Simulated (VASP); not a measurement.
# GdZr (P-6m2) in VASP: single point with r2SCAN+D4

Aim: the single point of GdZr with r2SCAN+D4.

Program: VASP 6.6.1. These are calculated values, not measurements. Logs are shortened: lines on timing, memory, paths and dates and some standing lists are left out, and cuts for length are marked.

### 1 The cell of the first run

The structure is hexagonal, space group P-6m2 (No. 187). Conventional cell: a = 3.394 Å, b = 3.394 Å, c = 5.446 Å, α = 90.00°, β = 90.00°, γ = 120.00°. Within 4.4 Å of Gd (site symmetry -6m2) lie 6 Zr at 3.35 Å and 6 Gd at 3.39 Å. Zr (site symmetry -6m2) has 6 Gd at 3.35 Å and 6 Zr at 3.39 Å within 4.4 Å.

### 2 Single point, r2SCAN+D4, collinear spin, ferromagnetic start

Input file POSCAR:

```
GdZr
1.0
    3.3939080000      0.0000000000      0.0000000000
   -1.6969540000      2.9392105461      0.0000000000
    0.0000000000      0.0000000000      5.4461740000
Gd Zr
1 1
Direct
    0.6666666667      0.3333333333      0.5000000000
    0.3333333333      0.6666666667      0.0000000000
```

Input file INCAR.step1:

```
  PREC = Accurate
  ENCUT = 800
  ISMEAR = -1
  SIGMA = 0.1
  LREAL = F
  LASPH = T
  NELM = 200
  ISPIN = 2
  MAGMOM = 4.9 0
  LMAXMIX = 6
  NBANDS = 26
  GGA = PE
  ALGO = Normal
  EDIFF = 1E-5
  LWAVE = T
  LCHARG = F
  GGA_COMPAT = F
```

Input file INCAR.step2:

```
  PREC = Accurate
  ENCUT = 800
  EDIFF = 1E-6
  ISMEAR = -1
  SIGMA = 0.1
  LREAL = F
  LASPH = T
  NELM = 200
  ALGO = Normal
  ISIF = 2
  LWAVE = F
  LCHARG = T
  ISPIN = 2
  MAGMOM = 4.9 0
  LORBIT = 11
  LMAXMIX = 6
  METAGGA = R2SCAN
  LMIXTAU = T
  IVDW = 13
  VDW_S6 = 1.0
  VDW_S8 = 0.6018749
  VDW_A1 = 0.51559235
  VDW_A2 = 5.77342911
  LELF = T
  LVHAR = T
  NBANDS = 26
  ISTART = 1
  GGA_COMPAT = F
```

Input file KPOINTS:

```
regular mesh
0
Gamma
  10 10 6
```

Potentials or basis: VASP PAW PBE potentials, release 64 (Gd, Zr_sv).

Launch:

```sh
cat potpaw_PBE.64/Gd/POTCAR potpaw_PBE.64/Zr_sv/POTCAR > POTCAR
cp INCAR.step1 INCAR
mpirun -np 1 vasp_std > vasp.out
cp INCAR.step2 INCAR
mpirun -np 1 vasp_std > vasp.out
```

OUTCAR:

```text
PREC = Accurate
   ENCUT = 800
   EDIFF = 1E-6
   ISMEAR = -1
   LREAL = F
   LASPH = T
   NELM = 200
   ISIF = 2
   ISPIN = 2
   LORBIT = 11
   METAGGA = R2SCAN
   IVDW = 13
   ISTART = 1

 ion  position               nearest neighbor table
   1  0.667  0.333  0.500-   2 3.35   2 3.35   2 3.35   2 3.35   2 3.35   2 3.35
   2  0.333  0.667  0.000-   1 3.35   1 3.35   1 3.35   1 3.35   1 3.35   1 3.35

  LATTYP: Found a hexagonal cell.
 ALAT       =     3.3939080000
 C/A-ratio  =     1.6046911112

  Lattice vectors:

 A1 = (   3.3939080000,   0.0000000000,   0.0000000000)
 A2 = (  -1.6969540000,   2.9392105461,   0.0000000000)
 A3 = (   0.0000000000,   0.0000000000,   5.4461740000)

Analysis of symmetry for initial positions (statically):
=====================================================================
 Subroutine PRICEL returns:
 Original cell was already a primitive cell.

 Routine SETGRP: Setting up the symmetry group for a
 hexagonal supercell.

 Subroutine GETGRP returns: Found 12 space group operations
 (whereof 12 operations were pure point group operations)
 out of a pool of 24 trial point group operations.

The static configuration has the point symmetry D_3h.

Analysis of symmetry for dynamics (positions and initial velocities):
=====================================================================
 Subroutine PRICEL returns:
 Original cell was already a primitive cell.

 Routine SETGRP: Setting up the symmetry group for a
 hexagonal supercell.

 Subroutine GETGRP returns: Found 12 space group operations
 (whereof 12 operations were pure point group operations)
 out of a pool of 24 trial point group operations.

The dynamic configuration has the point symmetry D_3h.

Analysis of structural, dynamic, and magnetic symmetry:
=====================================================================
 Subroutine PRICEL returns:
 Original cell was already a primitive cell.

 Routine SETGRP: Setting up the symmetry group for a
 hexagonal supercell.

 Subroutine GETGRP returns: Found 12 space group operations
 (whereof 12 operations were pure point group operations)
 out of a pool of 24 trial point group operations.

The overall configuration has the point symmetry D_3h.

 Subroutine INISYM returns: Found 12 space group operations
 (whereof 12 operations are pure point group operations),
 and found     1 'primitive' translations

----------------------------------------------------------------------------------------

                                     Primitive cell

  volume of cell :      54.3278

  direct lattice vectors                    reciprocal lattice vectors
     3.393908000  0.000000000  0.000000000     0.294645583  0.170113706  0.000000000
    -1.696954000  2.939210546  0.000000000     0.000000000  0.340227413  0.000000000
     0.000000000  0.000000000  5.446174000     0.000000000  0.000000000  0.183615140

  length of vectors
     3.393908000  3.393908000  5.446174000     0.340227413  0.340227413  0.183615140

  position of ions in fractional coordinates (direct lattice)
     0.666666667  0.333333333  0.500000000
     0.333333333  0.666666667  0.000000000

  ion indices of the primitive-cell ions
   primitive index   ion index
                 1           1
                 2           2

----------------------------------------------------------------------------------------

 KPOINTS: regular mesh

Automatic generation of k-mesh.
 Grid dimensions read from file:
 generate k-points for:   10   10    6

 Generating k-lattice:

  Cartesian coordinates                     Fractional coordinates (reciprocal lattice)
     0.029464558  0.017011371  0.000000000     0.100000000 -0.000000000  0.000000000
     0.000000000  0.034022741  0.000000000     0.000000000  0.100000000  0.000000000
     0.000000000  0.000000000  0.030602523     0.000000000  0.000000000  0.166666667

  Length of vectors
     0.034022741  0.034022741  0.030602523

  Shift w.r.t. Gamma in fractional coordinates (k-lattice)
     0.000000000  0.000000000  0.000000000

 Subroutine IBZKPT returns following result:
 ===========================================

 Found     56 irreducible k-points:

 Following reciprocal coordinates:
            Coordinates               Weight
  0.000000  0.000000  0.000000      1.000000
  0.100000  0.000000  0.000000      6.000000
  0.200000  0.000000  0.000000      6.000000
  0.300000  0.000000  0.000000      6.000000
  0.400000  0.000000  0.000000      6.000000
  0.500000  0.000000  0.000000      3.000000
[... 16 lines left out ...]
  0.300000  0.100000  0.166667     24.000000
  0.400000  0.100000  0.166667     24.000000
 [... further k-points ...]
   k-points           NKPTS =     56   k-points in BZ     NKDIM =     56   number of bands    NBANDS=     26
   number of dos      NEDOS =    301   number of ions     NIONS =      2
   total plane-waves  NPLWV =  51200
   dimension x,y,z NGX =    32 NGY =   32 NGZ =   50
   dimension x,y,z NGXF=    64 NGYF=   64 NGZF=  100
   ions per type =               1   1
   NGX,Y,Z   is equivalent  to a cutoff of  15.67, 15.67, 15.26 a.u.
   NGXF,Y,Z  is equivalent  to a cutoff of  31.35, 31.35, 30.53 a.u.
 SYSTEM =  unknown system
   PREC   = accura    normal or accurate (medium, high low for compatibility)
   ISTART =      1    job   : 0-new  1-cont  2-samecut
   ICHARG =      0    charge: 1-file 2-atom 10-const
   ISPIN  =      2    spin polarized calculation?
   LNONCOLLINEAR =      F non collinear calculations
   LSORBIT =      F    spin-orbit coupling
   LASPH  =      T    aspherical Exc in radial PAW
   ENCUT  =  800.0 eV  58.80 Ry    7.67 a.u.   7.83  7.83 12.56*2*pi/ulx,y,z
   NELM   =    200;   NELMIN=  2; NELMDL=  0     # of ELM steps
   EDIFF  = 0.1E-05   stopping-criterion for ELM
   LREAL  =      F    real-space projection
   EDIFFG = 0.1E-04   stopping-criterion for IOM
   NSW    =      0    number of steps for IOM
   IBRION =     -1    ionic relax: 0-MD 1-quasi-New 2-CG
   NFREE  =      0    steps in history (QN), initial steepest desc. (CG)
   ISIF   =      2    stress and relaxation
   ISYM   =      2    0-nonsym 1-usesym 2-fastsym
   POTIM  = 0.5000    time-step for ionic-motion
   TEBEG  =    0.0;   TEEND  =   0.0 temperature during run
   PSTRESS=    0.0 pullay stress
   NELECT =      30.0000    total number of electrons
   NUPDOWN=      -1.0000    fix difference up-down
   EMIN   =  10.00;   EMAX   =-10.00  energy-range for DOS
   EFERMI =   0.00;   METHOD = LEGACY
   ISMEAR =    -1;   SIGMA  =   0.10  broadening in eV -4-tet -1-fermi 0-gaus
   EFERMI_NEDOS =   21; number of points for ismear=-14 and -15
   IALGO  =     38    algorithm
   IMIX   =      4    mixing-type and parameters
     AMIX     =   0.40;   BMIX     =  1.00
     AMIX_MAG =   1.60;   BMIX_MAG =  1.00
  volume/ion in A,a.u.               =      27.16       183.31
  Fermi-wavevector in a.u.,A,eV,Ry     =   1.343098  2.538088 24.543730  1.803913
  Thomas-Fermi vector in A             =   2.471199
   LORBIT       =     11    0 simple, 1 ext, 2 COOP (PROOUT), +10 PAW based schemes
   METAGGA = R2SCAN    functional components
   LHFCALC =     F    Hartree Fock is set to
   AEXX    =    0.0000 exact exchange contribution
   IVDW    =    13    specifies the selected vdW correction
   LEPSILON=     F    determine dielectric tensor
   LRPA    =     F    only Hartree local field effects (RPA)
 spin polarized calculation
  energy-cutoff  :      800.00
  volume of cell :       54.33
 maximum number of plane-waves:      2820
 NGX is ok and might be reduce to    32
   NGX = 15   NGY = 15   NGZ = 25

 number of electron      30.0000001 magnetization       7.4577117

 Free energy of the ion-electron system (eV)
  ---------------------------------------------------
  ext. energy  EPLUGINS =         0.00000000
  ---------------------------------------------------
  free energy    TOTEN  =       -63.54656226 eV

  energy without entropy =      -63.47739845  energy(sigma->0) =      -63.51198035

 E-fermi :   5.6064     XC(G=0): -11.4055

 val. band max:        5.6053492887   @ k =   0.2000   0.1000   0.1667
 cond. band min:       5.6138006939   @ k =   0.3000   0.2000   0.3333
 fundamental gap:      0.0084514052
 Fermi energy:         5.6063627144

 spin component 1

 k-point     1 :       0.0000    0.0000    0.0000
  band No.  band energies     occupation
      1     -44.9048      1.00000
      2     -41.0778      1.00000
      3     -22.2825      1.00000
      4     -21.9710      1.00000
      5     -21.9710      1.00000
      6     -17.7436      1.00000
[... 18 lines left out ...]
     25       8.2681      0.00000
     26      10.9142      0.00000

 k-point     2 :       0.1000    0.0000    0.0000
  band No.  band energies     occupation
      1     -44.9001      1.00000
      2     -41.0690      1.00000
      3     -22.2731      1.00000
      4     -22.0146      1.00000
      5     -21.9812      1.00000
      6     -17.7343      1.00000
[... 18 lines left out ...]
     25       8.0558      0.00000
     26      11.0534      0.00000

 k-point     3 :       0.2000    0.0000    0.0000
  band No.  band energies     occupation
      1     -44.8878      1.00000
      2     -41.0457      1.00000
      3     -22.2485      1.00000
      4     -22.1273      1.00000
      5     -22.0078      1.00000
      6     -17.7116      1.00000
[... 572 lines left out ...]
 k-point    23 :       0.3000    0.1000    0.1667
  band No.  band energies     occupation
      1     -44.8639      1.00000
      2     -41.0005      1.00000
      3     -22.3228      1.00000
      4     -22.2009      1.00000
      5     -22.0775      1.00000
      6     -18.1223      1.00000
[... 18 lines left out ...]
     25      10.7051      0.00000
     26      11.5256      0.00000

 k-point    24 :       0.4000    0.1000    0.1667
  band No.  band energies     occupation
      1     -44.8553      1.00000
      2     -40.9840      1.00000
      3     -22.3928      1.00000
      4     -22.1858      1.00000
      5     -22.1006      1.00000
      6     -18.2671      1.00000
[... 18 lines left out ...]
     25      10.9058      0.00000
     26      12.2614      0.00000

 [... further k-points ...]

 spin component 2

 k-point     1 :       0.0000    0.0000    0.0000
  band No.  band energies     occupation
      1     -45.0111      1.00000
      2     -37.2087      1.00000
      3     -22.4690      1.00000
      4     -22.0695      1.00000
      5     -22.0695      1.00000
      6     -15.1216      1.00000
[... 18 lines left out ...]
     25       9.0980      0.00000
     26      12.0757      0.00000

 k-point     2 :       0.1000    0.0000    0.0000
  band No.  band energies     occupation
      1     -45.0063      1.00000
      2     -37.1978      1.00000
      3     -22.4609      1.00000
      4     -22.1141      1.00000
      5     -22.0798      1.00000
      6     -15.1073      1.00000
[... 18 lines left out ...]
     25       9.4631      0.00000
     26      12.1774      0.00000

 k-point     3 :       0.2000    0.0000    0.0000
  band No.  band energies     occupation
      1     -44.9937      1.00000
      2     -37.1692      1.00000
      3     -22.4397      1.00000
      4     -22.2293      1.00000
      5     -22.1067      1.00000
      6     -15.0695      1.00000
[... 572 lines left out ...]
 k-point    23 :       0.3000    0.1000    0.1667
  band No.  band energies     occupation
      1     -44.9694      1.00000
      2     -37.1135      1.00000
      3     -22.4285      1.00000
      4     -22.3983      1.00000
      5     -22.1777      1.00000
      6     -15.4360      1.00000
[... 18 lines left out ...]
     25      11.7393      0.00000
     26      12.9419      0.00000

 k-point    24 :       0.4000    0.1000    0.1667
  band No.  band energies     occupation
      1     -44.9607      1.00000
      2     -37.0933      1.00000
      3     -22.4997      1.00000
      4     -22.3850      1.00000
      5     -22.2012      1.00000
      6     -15.6023      1.00000
[... 18 lines left out ...]
     25      11.6535      0.00000
     26      13.3341      0.00000

 [... further k-points ...]

------------------------ aborting loop because EDIFF is reached ----------------------------------------

  DFT-D4 for vdW energy calculation

  Edisp (eV):   -0.15651

  FORCE on cell =-STRESS in cart. coord.  units (eV):
  Direction    XX          YY          ZZ          XY          YZ          ZX
  --------------------------------------------------------------------------------------
  -------------------------------------------------------------------------------------
  Total       0.04286     0.04286    -0.01855     0.00000     0.00000     0.00000
  in kB       1.26403     1.26403    -0.54713     0.00000     0.00000     0.00000
  external pressure =        0.66 kB  Pullay stress =        0.00 kB

 VOLUME and BASIS-vectors are now :
 -----------------------------------------------------------------------------
  energy-cutoff  :      800.00
  volume of cell :       54.33
      direct lattice vectors                 reciprocal lattice vectors
     3.393908000  0.000000000  0.000000000     0.294645583  0.170113706  0.000000000
    -1.696954000  2.939210546  0.000000000     0.000000000  0.340227413  0.000000000
     0.000000000  0.000000000  5.446174000     0.000000000  0.000000000  0.183615140

 POSITION                                       TOTAL-FORCE (eV/Angst)
 -----------------------------------------------------------------------------------
      1.69695      0.97974      2.72309        -0.000000      0.000000      0.000000
     -0.00000      1.95947      0.00000         0.000000      0.000000      0.000000
 -----------------------------------------------------------------------------------
    total drift:                               -0.000000      0.000000      0.000000

  FREE ENERGIE OF THE ION-ELECTRON SYSTEM (eV)
  ---------------------------------------------------
  free  energy   TOTEN  =       -63.7030688757 eV

  energy  without entropy=      -63.6339050660  energy(sigma->0) =      -63.66848697

 total charge

# of ion       s       p       d       f       tot
--------------------------------------------------
    1        2.083   5.603   0.655   6.944  15.285
    2        2.216   5.949   1.525   0.000   9.691
--------------------------------------------------
tot          4.299  11.552   2.180   6.944  24.975

 magnetization (x)

# of ion       s       p       d       f       tot
--------------------------------------------------
    1        0.009  -0.100   0.236   6.863   7.007
    2       -0.008   0.005  -0.150   0.000  -0.153
--------------------------------------------------
tot          0.001  -0.096   0.086   6.863   6.854
```

Wall time 9.3 min (1 thread of Intel Xeon 6975P-C (Granite Rapids), shared host); peak memory 0.48 GiB.

What came out:

| Property | Result |
| --- | --- |
| Free energy | -63.7031 eV |
| Pressure | 0.1 GPa |
| Net moment | 7.46 μB per cell |
| Site moments | Gd +7.01; Zr -0.15 μB |
| Valence electrons inside the program's atomic spheres | Gd 15.29; Zr 9.69 |
| Dispersion energy per atom | -0.078 eV |

Caveat: the PAW data sets were made with another functional, which shifts forces and pressure a little; spin-orbit coupling is left out, which moves the levels of the heavy elements; semilocal functionals describe open f shells poorly, which spoils levels, moments and volumes. The state reached can hang on the start; a lower one may exist.
